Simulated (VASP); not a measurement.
# ReSe2 (P-1) in VASP: single point with PBE+D3(BJ)

Aim: the single point of ReSe2 with PBE+D3(BJ).

Everything below comes from runs of VASP 6.6.1. Logs are shortened: lines on timing, memory, paths and dates and some standing lists are left out, and cuts for length are marked.

## Step 1: Starting point

The typed cell holds 12 atoms: a = 6.596 Å, b = 6.720 Å, c = 6.626 Å, α = 91.93°, β = 105.17°, γ = 118.78°.

The cell is a database's computed one.

## Step 2: Single point, PBE+D3(BJ)

INCAR

```
PREC = Accurate
ENCUT = 520
EDIFF = 1E-6
ISMEAR = -1
SIGMA = 0.02
LREAL = False
LASPH = True
NELM = 100
ALGO = Fast
ISIF = 2
LWAVE = False
LCHARG = False
GGA = PE
IVDW = 12
NBANDS = 50
```

KPOINTS

```
Automatic mesh
0
Gamma
  4 4 4
```

POSCAR

```
ReSe2
1.0
    6.5960198128      0.0053724108      0.0055765788
   -3.2400926283      5.8872073761      0.0044330537
   -1.7381931563     -1.2164486868      6.2767618894
Re Se
4 8
Direct
    0.0641325951      0.3164096245      0.4918910811
    0.9358674049      0.6835903755      0.5081089189
    0.4864964591      0.2904468900      0.4967266005
    0.5135035409      0.7095531100      0.5032733995
    0.2454205862      0.3812390915      0.1992616102
    0.7545794138      0.6187609085      0.8007383898
    0.7168035965      0.3349578868      0.2328254776
    0.2831964035      0.6650421132      0.7671745224
    0.2266667240      0.1085018769      0.7277321510
    0.7733332760      0.8914981231      0.2722678490
    0.7564284003      0.1372153155      0.7007098518
    0.2435715997      0.8627846845      0.2992901482
```

Potentials or basis: VASP PAW PBE potentials, release 64 (Re, Se).

Run with:

```bash
cat potpaw_PBE.64/Re/POTCAR potpaw_PBE.64/Se/POTCAR > POTCAR
mpirun -np 1 vasp_std > vasp.out
```

OUTCAR:

```text
PREC = Accurate
   ENCUT = 520
   EDIFF = 1E-6
   ISMEAR = -1
   LREAL = False
   LASPH = True
   NELM = 100
   ISIF = 2
   GGA = PE
   IVDW = 12
 IVDW          = 12

 ion  position               nearest neighbor table
   1  0.064  0.316  0.492-   8 2.44   5 2.48   9 2.50   7 2.54  11 2.59  10 2.63   4 2.85   3 2.87
                             2 2.98
   2  0.936  0.684  0.508-   7 2.44   6 2.48  10 2.50   8 2.54  12 2.59   9 2.63   3 2.85   4 2.87
                             1 2.98
   3  0.486  0.290  0.497-   6 2.48   5 2.48   9 2.50   7 2.54  11 2.58  12 2.60   4 2.73   2 2.85
                             1 2.87
   4  0.514  0.710  0.503-   5 2.48   6 2.48  10 2.50   8 2.54  12 2.58  11 2.60   3 2.73   1 2.85
                             2 2.87
   5  0.245  0.381  0.199-   4 2.48   1 2.48   3 2.48
   6  0.755  0.619  0.801-   3 2.48   2 2.48   4 2.48
   7  0.717  0.335  0.233-   2 2.44   1 2.54   3 2.54
   8  0.283  0.665  0.767-   1 2.44   2 2.54   4 2.54
   9  0.227  0.109  0.728-   1 2.50   3 2.50   2 2.63
  10  0.773  0.891  0.272-   2 2.50   4 2.50   1 2.63
  11  0.756  0.137  0.701-   3 2.58   1 2.59   4 2.60
  12  0.244  0.863  0.299-   4 2.58   2 2.59   3 2.60

  LATTYP: Found a triclinic cell.
 ALAT       =     6.6256171541
 B/A-ratio  =     1.9668720849
 C/A-ratio  =     0.9955335789
 COS(alpha) =     0.0082122085
 COS(beta)  =     0.2616927671
 COS(gamma) =     0.8669941641

  Lattice vectors:

 A1 = (  -1.7381931563,  -1.2164486868,   6.2767618894)
 A2 = (  -0.1204591281,   3.4596824133,  12.5635334113)
 A3 = (  -6.5960198128,  -0.0053724108,  -0.0055765788)

Analysis of symmetry for initial positions (statically):
=====================================================================
 Subroutine PRICEL returns:
 Original cell was already a primitive cell.

 Routine SETGRP: Setting up the symmetry group for a
 triclinic supercell.

 Subroutine GETGRP returns: Found  2 space group operations
 (whereof  2 operations were pure point group operations)
 out of a pool of  2 trial point group operations.

The static configuration has the point symmetry S_2 .

Analysis of symmetry for dynamics (positions and initial velocities):
=====================================================================
 Subroutine PRICEL returns:
 Original cell was already a primitive cell.

 Routine SETGRP: Setting up the symmetry group for a
 triclinic supercell.

 Subroutine GETGRP returns: Found  2 space group operations
 (whereof  2 operations were pure point group operations)
 out of a pool of  2 trial point group operations.

The dynamic configuration has the point symmetry S_2 .

 Subroutine INISYM returns: Found  2 space group operations
 (whereof  2 operations are pure point group operations),
 and found     1 'primitive' translations

----------------------------------------------------------------------------------------

                                     Primitive cell

  volume of cell :     243.9639

  direct lattice vectors                    reciprocal lattice vectors
     6.596019813  0.005372411  0.005576579     0.151489586  0.083330295  0.058100848
    -3.240092628  5.887207376  0.004433054    -0.000166029  0.169743710  0.032850684
    -1.738193156 -1.216448687  6.276761889    -0.000134473 -0.000193919  0.159242996

  length of vectors
     6.596024358  6.719927870  6.625617154     0.182397208  0.172893384  0.159243171

  position of ions in fractional coordinates (direct lattice)
     0.064132595  0.316409624  0.491891081
     0.935867405  0.683590376  0.508108919
     0.486496459  0.290446890  0.496726600
     0.513503541  0.709553110  0.503273400
     0.245420586  0.381239091  0.199261610
     0.754579414  0.618760909  0.800738390
     0.716803597  0.334957887  0.232825478
     0.283196403  0.665042113  0.767174522
     0.226666724  0.108501877  0.727732151
     0.773333276  0.891498123  0.272267849
     0.756428400  0.137215316  0.700709852
     0.243571600  0.862784684  0.299290148

  ion indices of the primitive-cell ions
   primitive index   ion index
                 1           1
                 2           2
                 3           3
                 4           4
                 5           5
                 6           6
                 7           7
                 8           8
                 9           9
                10          10
                11          11
                12          12

----------------------------------------------------------------------------------------

 KPOINTS: Automatic mesh

Automatic generation of k-mesh.
 Grid dimensions read from file:
 generate k-points for:    4    4    4

 Generating k-lattice:

  Cartesian coordinates                     Fractional coordinates (reciprocal lattice)
     0.037872397  0.020832574  0.014525212     0.250000000  0.000000000  0.000000000
    -0.000041507  0.042435928  0.008212671    -0.000000000  0.250000000  0.000000000
    -0.000033618 -0.000048480  0.039810749    -0.000000000  0.000000000  0.250000000

  Length of vectors
     0.045599302  0.043223346  0.039810793

  Shift w.r.t. Gamma in fractional coordinates (k-lattice)
     0.000000000  0.000000000  0.000000000

 Subroutine IBZKPT returns following result:
 ===========================================

 Found     36 irreducible k-points:

 Following reciprocal coordinates:
            Coordinates               Weight
  0.000000  0.000000  0.000000      1.000000
  0.250000  0.000000  0.000000      2.000000
  0.500000  0.000000  0.000000      1.000000
  0.000000  0.250000  0.000000      2.000000
  0.250000  0.250000  0.000000      2.000000
  0.500000  0.250000  0.000000      2.000000
[... 16 lines left out ...]
  0.000000 -0.250000  0.250000      2.000000
  0.250000 -0.250000  0.250000      2.000000
 [... further k-points ...]
   k-points           NKPTS =     36   k-points in BZ     NKDIM =     36   number of bands    NBANDS=     50
   number of dos      NEDOS =    301   number of ions     NIONS =     12
   total plane-waves  NPLWV = 125000
   dimension x,y,z NGX =    50 NGY =   50 NGZ =   50
   dimension x,y,z NGXF=   100 NGYF=  100 NGZF=  100
   ions per type =               4   8
   NGX,Y,Z   is equivalent  to a cutoff of  12.60, 12.37, 12.55 a.u.
   NGXF,Y,Z  is equivalent  to a cutoff of  25.20, 24.74, 25.09 a.u.
 SYSTEM =  unknown system
   PREC   = accura    normal or accurate (medium, high low for compatibility)
   ISTART =      0    job   : 0-new  1-cont  2-samecut
   ICHARG =      2    charge: 1-file 2-atom 10-const
   ISPIN  =      1    spin polarized calculation?
   LNONCOLLINEAR =      F non collinear calculations
   LSORBIT =      F    spin-orbit coupling
   LASPH  =      T    aspherical Exc in radial PAW
   ENCUT  =  520.0 eV  38.22 Ry    6.18 a.u.  12.26 12.49 12.32*2*pi/ulx,y,z
   NELM   =    100;   NELMIN=  2; NELMDL= -5     # of ELM steps
   EDIFF  = 0.1E-05   stopping-criterion for ELM
   LREAL  =      F    real-space projection
   EDIFFG = 0.1E-04   stopping-criterion for IOM
   NSW    =      0    number of steps for IOM
   IBRION =     -1    ionic relax: 0-MD 1-quasi-New 2-CG
   NFREE  =      0    steps in history (QN), initial steepest desc. (CG)
   ISIF   =      2    stress and relaxation
   ISYM   =      2    0-nonsym 1-usesym 2-fastsym
   POTIM  = 0.5000    time-step for ionic-motion
   TEBEG  =    0.0;   TEEND  =   0.0 temperature during run
   PSTRESS=    0.0 pullay stress
   NELECT =      76.0000    total number of electrons
   NUPDOWN=      -1.0000    fix difference up-down
   EMIN   =  10.00;   EMAX   =-10.00  energy-range for DOS
   EFERMI =   0.00;   METHOD = LEGACY
   ISMEAR =    -1;   SIGMA  =   0.02  broadening in eV -4-tet -1-fermi 0-gaus
   EFERMI_NEDOS =   21; number of points for ismear=-14 and -15
   IALGO  =     68    algorithm
   IMIX   =      4    mixing-type and parameters
     AMIX     =   0.40;   BMIX     =  1.00
     AMIX_MAG =   1.60;   BMIX_MAG =  1.00
  volume/ion in A,a.u.               =      20.33       137.20
  Fermi-wavevector in a.u.,A,eV,Ry     =   1.109782  2.097183 16.757141  1.231615
  Thomas-Fermi vector in A             =   2.246325
   LORBIT       =      0    0 simple, 1 ext, 2 COOP (PROOUT), +10 PAW based schemes
   GGA     = PE    functional components
   LHFCALC =     F    Hartree Fock is set to
   AEXX    =    0.0000 exact exchange contribution
   IVDW    =    12    specifies the selected vdW correction
   LEPSILON=     F    determine dielectric tensor
   LRPA    =     F    only Hartree local field effects (RPA)
 non-spin polarized calculation
 RMM-DIIS sequential band-by-band and
  energy-cutoff  :      520.00
  volume of cell :      243.96
 maximum number of plane-waves:      6606
 NGX is ok and might be reduce to    50
   NGX = 25   NGY = 25   NGZ = 25

 number of electron      75.9999996 magnetization

 Free energy of the ion-electron system (eV)
  ---------------------------------------------------
  ext. energy  EPLUGINS =         0.00000000
  ---------------------------------------------------
  free energy    TOTEN  =       -82.15496038 eV

  energy without entropy =      -82.15496038  energy(sigma->0) =      -82.15496038

 E-fermi :   5.4864     XC(G=0): -10.5982

 val. band max:        5.0323923810   @ k =   0.0000  -0.2500   0.2500
 cond. band min:       6.0656597765   @ k =   0.2500   0.5000   0.2500
 fundamental gap:      1.0332673956
 Fermi energy:         5.4863625126

 k-point     1 :       0.0000    0.0000    0.0000
  band No.  band energies     occupation
      1     -10.1248      2.00000
      2      -8.6470      2.00000
      3      -8.2628      2.00000
      4      -8.2131      2.00000
      5      -7.9913      2.00000
      6      -7.8376      2.00000
[... 42 lines left out ...]
     49       8.4829      0.00000
     50       8.5322      0.00000

 k-point     2 :       0.2500    0.0000    0.0000
  band No.  band energies     occupation
      1      -9.8832      2.00000
      2      -8.5902      2.00000
      3      -8.4891      2.00000
      4      -8.2499      2.00000
      5      -8.1110      2.00000
      6      -7.8581      2.00000
[... 42 lines left out ...]
     49       8.4058      0.00000
     50       8.7018      0.00000

 k-point     3 :       0.5000    0.0000    0.0000
  band No.  band energies     occupation
      1      -9.2406      2.00000
      2      -9.2232      2.00000
      3      -8.4805      2.00000
      4      -8.3513      2.00000
      5      -8.1941      2.00000
      6      -7.9485      2.00000
[... 42 lines left out ...]
     49       8.4928      0.00000
     50       8.5731      0.00000

 k-point     4 :       0.0000    0.2500    0.0000
  band No.  band energies     occupation
      1      -9.9084      2.00000
      2      -8.7429      2.00000
      3      -8.3948      2.00000
      4      -8.2082      2.00000
      5      -8.0523      2.00000
      6      -7.9378      2.00000
[... 999 lines left out ...]
 k-point    23 :       0.0000   -0.2500    0.2500
  band No.  band energies     occupation
      1      -9.8373      2.00000
      2      -8.7874      2.00000
      3      -8.3875      2.00000
      4      -8.1303      2.00000
      5      -8.1031      2.00000
      6      -8.0402      2.00000
[... 42 lines left out ...]
     49       8.4914      0.00000
     50       8.8149      0.00000

 k-point    24 :       0.2500   -0.2500    0.2500
  band No.  band energies     occupation
      1      -9.7507      2.00000
      2      -8.7582      2.00000
      3      -8.5200      2.00000
      4      -8.2107      2.00000
      5      -8.1283      2.00000
      6      -7.9244      2.00000
[... 42 lines left out ...]
     49       8.5046      0.00000
     50       8.6443      0.00000

 [... further k-points ...]

------------------------ aborting loop because EDIFF is reached ----------------------------------------

 Edisp (eV)   -5.30611

 E8    (eV) :    -2.3442

  FORCE on cell =-STRESS in cart. coord.  units (eV):
  Direction    XX          YY          ZZ          XY          YZ          ZX
  --------------------------------------------------------------------------------------
  -------------------------------------------------------------------------------------
  Total       0.57491     0.54756     0.51517     0.01755    -0.03474     0.00241
  in kB       3.77562     3.59596     3.38327     0.11525    -0.22818     0.01581
  external pressure =        3.58 kB  Pullay stress =        0.00 kB

 VOLUME and BASIS-vectors are now :
 -----------------------------------------------------------------------------
  energy-cutoff  :      520.00
  volume of cell :      243.96
      direct lattice vectors                 reciprocal lattice vectors
     6.596019813  0.005372411  0.005576579     0.151489586  0.083330295  0.058100848
    -3.240092628  5.887207376  0.004433054    -0.000166029  0.169743710  0.032850684
    -1.738193156 -1.216448687  6.276761889    -0.000134473 -0.000193919  0.159242996

 POSITION                                       TOTAL-FORCE (eV/Angst)
 -----------------------------------------------------------------------------------
     -1.45718      1.26475      3.08924        -0.006748     -0.008103     -0.008893
      3.07491      3.41138      3.19753         0.006748      0.008103      0.008893
      1.40446      1.10829      3.12184         0.000208     -0.020171     -0.003859
      0.21328      3.56784      3.16494        -0.000208      0.020171      0.003859
      0.03719      2.00336      1.25378        -0.002657      0.001092     -0.076401
      1.58054      2.67277      5.03300         0.002657     -0.001092      0.076401
      3.23806      1.69260      1.46687         0.002912     -0.016492     -0.051310
     -1.62033      2.98353      4.81990        -0.002912      0.016492      0.051310
     -0.12140     -0.24526      4.56955        -0.000792     -0.026616      0.034798
      1.73913      4.92139      1.71723         0.000792      0.026616     -0.034798
      3.32686     -0.04050      4.40302         0.001636     -0.005484      0.021761
     -1.70912      4.71663      1.88376        -0.001636      0.005484     -0.021761
 -----------------------------------------------------------------------------------
    total drift:                                0.000000      0.000000     -0.000000

  FREE ENERGIE OF THE ION-ELECTRON SYSTEM (eV)
  ---------------------------------------------------
  free  energy   TOTEN  =       -87.4610687000 eV

  energy  without entropy=      -87.4610687000  energy(sigma->0) =      -87.46106870
```

It took 11 min on 1 thread of Intel Xeon Platinum 8488C (Sapphire Rapids), shared host; peak memory 0.57 GiB.

Results:

```yaml
Free_energy: -87.4611 eV
Pressure: 0.4 GPa
Largest_force: 0.076 eV/Å
Band_gap_on_the_k_mesh: 1.03 eV, indirect (least direct gap 1.08 eV)
Dispersion_energy_per_atom: -0.442 eV
```

Forces on the atoms (eV/Å):
```
Re  -0.007 -0.008 -0.009
Re   0.007  0.008  0.009
Re   0.000 -0.020 -0.004
Re   0.000  0.020  0.004
Se  -0.003  0.001 -0.076
Se   0.003 -0.001  0.076
Se   0.003 -0.016 -0.051
Se  -0.003  0.016  0.051
Se  -0.001 -0.027  0.035
Se   0.001  0.027 -0.035
Se   0.002 -0.005  0.022
Se  -0.002  0.005 -0.022
```

Levels at points of the mesh, in eV from the valence-band top:
| k point | band 36 | band 37 | band 38 | band 39 | band 40 | band 41 |
| --- | --- | --- | --- | --- | --- | --- |
| (0.00, 0.00, 0.00) | -0.30 | -0.28 | -0.05 | 1.22 | 1.73 | 1.90 |
| (0.50, 0.00, 0.00) | -0.99 | -0.73 | -0.58 | 1.28 | 1.38 | 1.45 |
| (0.00, 0.50, 0.00) | -0.89 | -0.47 | -0.23 | 1.07 | 1.56 | 1.62 |
| (0.50, 0.50, 0.00) | -0.68 | -0.54 | -0.44 | 1.26 | 1.27 | 1.44 |
| (0.00, 0.00, 0.50) | -0.52 | -0.34 | -0.05 | 1.03 | 1.70 | 1.70 |
| (0.50, 0.00, 0.50) | -0.82 | -0.55 | -0.49 | 1.13 | 1.58 | 1.74 |
| (0.00, 0.50, 0.50) | -0.51 | -0.43 | -0.34 | 1.26 | 1.35 | 1.63 |
| (0.50, 0.50, 0.50) | -0.74 | -0.70 | -0.49 | 1.19 | 1.38 | 1.53 |

Caveat: spin-orbit coupling is left out, which moves the levels of the heavy elements. A k mesh can miss the band edges.
